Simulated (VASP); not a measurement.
# SiO2 (P3_121) in VASP: a series of runs

SiO2 is run at these levels: PBE; tasks: single point.

All numbers are computed with VASP 6.6.1; they aren't measurements. Logs are shortened: lines on timing, memory, paths and dates and some standing lists are left out, and cuts for length are marked.

## Step 1: The cell of the first run

Symmetry: P3_121, No. 152, trigonal system. Conventional cell: a = 4.891 Å, b = 4.891 Å, c = 5.382 Å, α = 90.00°, β = 90.00°, γ = 120.00°. Si (site symmetry 2) has 4 O at 1.62 to 1.63 Å within 2.2 Å. Within 2.2 Å of O (site symmetry 1) lie 2 Si at 1.62 to 1.63 Å.

## Step 2: Single point, PBE (strain -0.5%)

Contents of INCAR:

```
SYSTEM = SiO2
ALGO = Normal
EDIFF = 1E-6
ENCUT = 520
GGA = PE
ISIF = 2
ISMEAR = 0
KPAR = 2
LASPH = .True.
LCHARG = .False.
LREAL = .False.
LWAVE = .False.
NBANDS = 34
NELM = 80
PREC = Accurate
SIGMA = 0.01
```

Contents of KPOINTS:

```
k-points
0
Gamma
  6 6 2
  0 0 0
```

Contents of POSCAR:

```
SiO2
1.0
    4.8912210000      0.0000000000      0.0000000000
   -2.4456105000      4.2359216415      0.0000000000
    0.0000000000      0.0000000000      5.3820545000
Si O
3 6
Direct
    0.5364375649      0.0000000000      0.3333333333
    0.0000000000      0.5364375649      0.6666666667
    0.4635624351      0.4635624351      0.0000000000
    0.1309038104      0.4088492509      0.8903304555
    0.5911507491      0.7220545595      0.2236637888
    0.2779454405      0.8690961896      0.5569971221
    0.4088492509      0.1309038104      0.1096695445
    0.7220545595      0.5911507491      0.7763362112
    0.8690961896      0.2779454405      0.4430028779
```

Potentials or basis: VASP PAW PBE potentials, release 64 (Si, O).

Started as:

```
> cat potpaw_PBE.64/Si/POTCAR potpaw_PBE.64/O/POTCAR > POTCAR
> mpirun -np 2 vasp_std > vasp.out
```

OUTCAR:

```text
SYSTEM = SiO2
   EDIFF = 1E-6
   ENCUT = 520
   GGA = PE
   ISIF = 2
   ISMEAR = 0
   LASPH = .True.
   LREAL = .False.
   NELM = 80
   PREC = Accurate

 ion  position               nearest neighbor table
   1  0.536  0.000  0.333-   5 1.62   9 1.62   7 1.63   6 1.63   3 3.05   3 3.05   2 3.05   2 3.05

   2  0.000  0.536  0.667-   8 1.62   6 1.62   9 1.63   4 1.63   3 3.05   3 3.05   1 3.05   1 3.05

   3  0.464  0.464  0.000-   7 1.62   4 1.62   5 1.63   8 1.63   1 3.05   1 3.05   2 3.05   2 3.05

   4  0.131  0.409  0.890-   3 1.62   2 1.63
   5  0.591  0.722  0.224-   1 1.62   3 1.63
   6  0.278  0.869  0.557-   2 1.62   1 1.63
   7  0.409  0.131  0.110-   3 1.62   1 1.63
   8  0.722  0.591  0.776-   2 1.62   3 1.63
   9  0.869  0.278  0.443-   1 1.62   2 1.63

  LATTYP: Found a hexagonal cell.
 ALAT       =     4.8912210000
 C/A-ratio  =     1.1003498922

  Lattice vectors:

 A1 = (   4.8912210000,   0.0000000000,   0.0000000000)
 A2 = (  -2.4456105000,   4.2359216415,   0.0000000000)
 A3 = (   0.0000000000,   0.0000000000,   5.3820545000)

Analysis of symmetry for initial positions (statically):
=====================================================================
 Subroutine PRICEL returns:
 Original cell was already a primitive cell.

 Routine SETGRP: Setting up the symmetry group for a
 hexagonal supercell.

 Subroutine GETGRP returns: Found  6 space group operations
 (whereof  2 operations were pure point group operations)
 out of a pool of 24 trial point group operations.

The static configuration has the point symmetry C_2 .
 The point group associated with its full space group is D_3 .

Analysis of symmetry for dynamics (positions and initial velocities):
=====================================================================
 Subroutine PRICEL returns:
 Original cell was already a primitive cell.

 Routine SETGRP: Setting up the symmetry group for a
 hexagonal supercell.

 Subroutine GETGRP returns: Found  6 space group operations
 (whereof  2 operations were pure point group operations)
 out of a pool of 24 trial point group operations.

The dynamic configuration has the point symmetry C_2 .
 The point group associated with its full space group is D_3 .

 Subroutine INISYM returns: Found  6 space group operations
 (whereof  2 operations are pure point group operations),
 and found     1 'primitive' translations

[... 102 lines left out ...]
   NFREE  =      0    steps in history (QN), initial steepest desc. (CG)
   ISIF   =      2    stress and relaxation
   ISYM   =      2    0-nonsym 1-usesym 2-fastsym
   POTIM  = 0.5000    time-step for ionic-motion
   TEBEG  =    0.0;   TEEND  =   0.0 temperature during run
   PSTRESS=    0.0 pullay stress
   NELECT =      48.0000    total number of electrons
   NUPDOWN=      -1.0000    fix difference up-down
   EMIN   =  10.00;   EMAX   =-10.00  energy-range for DOS
   EFERMI =   0.00;   METHOD = LEGACY
   ISMEAR =     0;   SIGMA  =   0.01  broadening in eV -4-tet -1-fermi 0-gaus
   EFERMI_NEDOS =   21; number of points for ismear=-14 and -15
   IALGO  =     38    algorithm
   IMIX   =      4    mixing-type and parameters
     AMIX     =   0.40;   BMIX     =  1.00
     AMIX_MAG =   1.60;   BMIX_MAG =  1.00
  volume/ion in A,a.u.               =      12.39        83.61
  Fermi-wavevector in a.u.,A,eV,Ry     =   1.236092  2.335875 20.788662  1.527924
  Thomas-Fermi vector in A             =   2.370715
   LORBIT       =      0    0 simple, 1 ext, 2 COOP (PROOUT), +10 PAW based schemes
   GGA     = PE    functional components
   LHFCALC =     F    Hartree Fock is set to
   AEXX    =    0.0000 exact exchange contribution
   IVDW    =     0    specifies the selected vdW correction
   LEPSILON=     F    determine dielectric tensor
   LRPA    =     F    only Hartree local field effects (RPA)
 non-spin polarized calculation
 Gauss-broadening in eV      SIGMA  =   0.01
  energy-cutoff  :      520.00
  volume of cell :      111.51
 maximum number of plane-waves:      3024
   NGX = 19   NGY = 19   NGZ = 21

 number of electron      47.9999988 magnetization

 Free energy of the ion-electron system (eV)
  ---------------------------------------------------
  ext. energy  EPLUGINS =         0.00000000
  ---------------------------------------------------
  free energy    TOTEN  =       -71.05176332 eV

  energy without entropy =      -71.05176332  energy(sigma->0) =      -71.05176332

 E-fermi :   1.2770     XC(G=0):  -9.3360

 val. band max:        1.2285594696   @ k =   0.3333   0.3333   0.0000
 cond. band min:       7.1129844831   @ k =   0.0000   0.0000   0.0000
 fundamental gap:      5.8844250135
 Fermi energy:         1.2770016417

 k-point     1 :       0.0000    0.0000    0.0000
  band No.  band energies     occupation
      1     -18.1192      2.00000
      2     -16.5937      2.00000
      3     -16.5937      2.00000
      4     -15.9529      2.00000
      5     -15.9529      2.00000
      6     -15.9325      2.00000
[... 507 lines left out ...]
     33      12.8586      0.00000
     34      12.8815      0.00000

------------------------ aborting loop because EDIFF is reached ----------------------------------------

  FORCE on cell =-STRESS in cart. coord.  units (eV):
  Direction    XX          YY          ZZ          XY          YZ          ZX
  --------------------------------------------------------------------------------------
  -------------------------------------------------------------------------------------
  Total        2.0539247      2.0539247      2.3333024      0.0000000      0.0000000     -0.0000000
  in kB       29.5108556     29.5108556     33.5249638      0.0000000      0.0000000     -0.0000000
  external PRESSURE =      30.8488916 kB  Pullay stress =       0.0000000 kB

 VOLUME and BASIS-vectors are now :
 -----------------------------------------------------------------------------
  energy-cutoff  :      520.00
  volume of cell :      111.51
      direct lattice vectors                 reciprocal lattice vectors
     4.891221000  0.000000000  0.000000000     0.204447928  0.118038066  0.000000000
    -2.445610500  4.235921642  0.000000000     0.000000000  0.236076133  0.000000000
     0.000000000  0.000000000  5.382054500     0.000000000  0.000000000  0.185802652

 POSITION                                       TOTAL-FORCE (eV/Angst)
 -----------------------------------------------------------------------------------
      2.62383      0.00000      1.79402         0.015448     -0.000000     -0.000000
     -1.31192      2.27231      3.58804        -0.007724      0.013379     -0.000000
      1.13369      1.96361      0.00000        -0.007724     -0.013379     -0.000000
     -0.35961      1.73185      4.79181        -0.000083      0.008683     -0.002857
      1.12558      3.05857      1.20377        -0.007479     -0.004413     -0.002857
     -0.76598      3.68142      2.99779         0.007561     -0.004270     -0.002857
      1.67963      0.55450      0.59025         0.007561      0.004270      0.002857
      2.08600      2.50407      4.17828        -0.000083     -0.008683      0.002857
      3.57120      1.17736      2.38427        -0.007479      0.004413      0.002857
 -----------------------------------------------------------------------------------
    total drift:                               -0.000003     -0.000006      0.000001

  FREE ENERGIE OF THE ION-ELECTRON SYSTEM (eV)
  ---------------------------------------------------
  free  energy   TOTEN  =       -71.0517633162 eV

  energy  without entropy=      -71.0517633162  energy(sigma->0) =      -71.05176332
```

OSZICAR:

```text
N       E                     dE             d eps       ncg     rms          rms(c)
DAV:   1     0.278328800779E+03    0.27833E+03   -0.25403E+04   952   0.131E+03
DAV:   2    -0.621814027700E+02   -0.34051E+03   -0.32879E+03  1220   0.308E+02
DAV:   3    -0.800566485835E+02   -0.17875E+02   -0.17802E+02  1192   0.734E+01
DAV:   4    -0.802473633327E+02   -0.19071E+00   -0.19053E+00  1200   0.851E+00
DAV:   5    -0.802500518132E+02   -0.26885E-02   -0.26872E-02  1192   0.998E-01    0.248E+01
DAV:   6    -0.709946933830E+02    0.92554E+01   -0.33594E+01  1108   0.310E+01    0.119E+01
DAV:   7    -0.710325438995E+02   -0.37851E-01   -0.10400E+00  1200   0.489E+00    0.432E+00
DAV:   8    -0.710373636027E+02   -0.48197E-02   -0.45403E-02  1174   0.162E+00    0.167E+00
DAV:   9    -0.710503298868E+02   -0.12966E-01   -0.24736E-02  1088   0.111E+00    0.328E-01
DAV:  10    -0.710517898691E+02   -0.14600E-02   -0.30008E-03  1206   0.289E-01    0.984E-02
DAV:  11    -0.710517545310E+02    0.35338E-04   -0.74630E-04  1160   0.161E-01    0.149E-02
DAV:  12    -0.710517614207E+02   -0.68898E-05   -0.22842E-05  1190   0.276E-02    0.138E-02
DAV:  13    -0.710517627405E+02   -0.13197E-05   -0.85947E-06  1152   0.160E-02    0.413E-03
DAV:  14    -0.710517633162E+02   -0.57570E-06   -0.54992E-07   814   0.424E-03
   1 F= -.71051763E+02 E0= -.71051763E+02  d E =-.100873E-13
```

Wall time 22 s (2 MPI ranks of AMD EPYC 7R13 (Zen 3), shared host); peak memory 0.2 GiB.

Results:

| Item | Value |
| --- | --- |
| Free energy | -71.0518 eV |
| Pressure | 3.1 GPa |
| Largest force | 0.015 eV/Å |
| Band gap on the k mesh | 5.88 eV (least direct gap 6.15 eV) |

Forces on the atoms (eV/Å):
```
Si   0.015  0.000  0.000
Si  -0.008  0.013  0.000
Si  -0.008 -0.013  0.000
O    0.000  0.009 -0.003
O   -0.007 -0.004 -0.003
O    0.008 -0.004 -0.003
O    0.008  0.004  0.003
O    0.000 -0.009  0.003
O   -0.007  0.004  0.003
```

Stress tensor (GPa, compression positive):
```
2.95 0.00 0.00
0.00 2.95 0.00
0.00 0.00 3.35
```

Caveat: the k points lie up to 0.58 Å⁻¹ apart; the cell differs from its parent crystal (strain -0.5%). A k mesh can miss the band edges.

(Continued in part 2 of 2.)
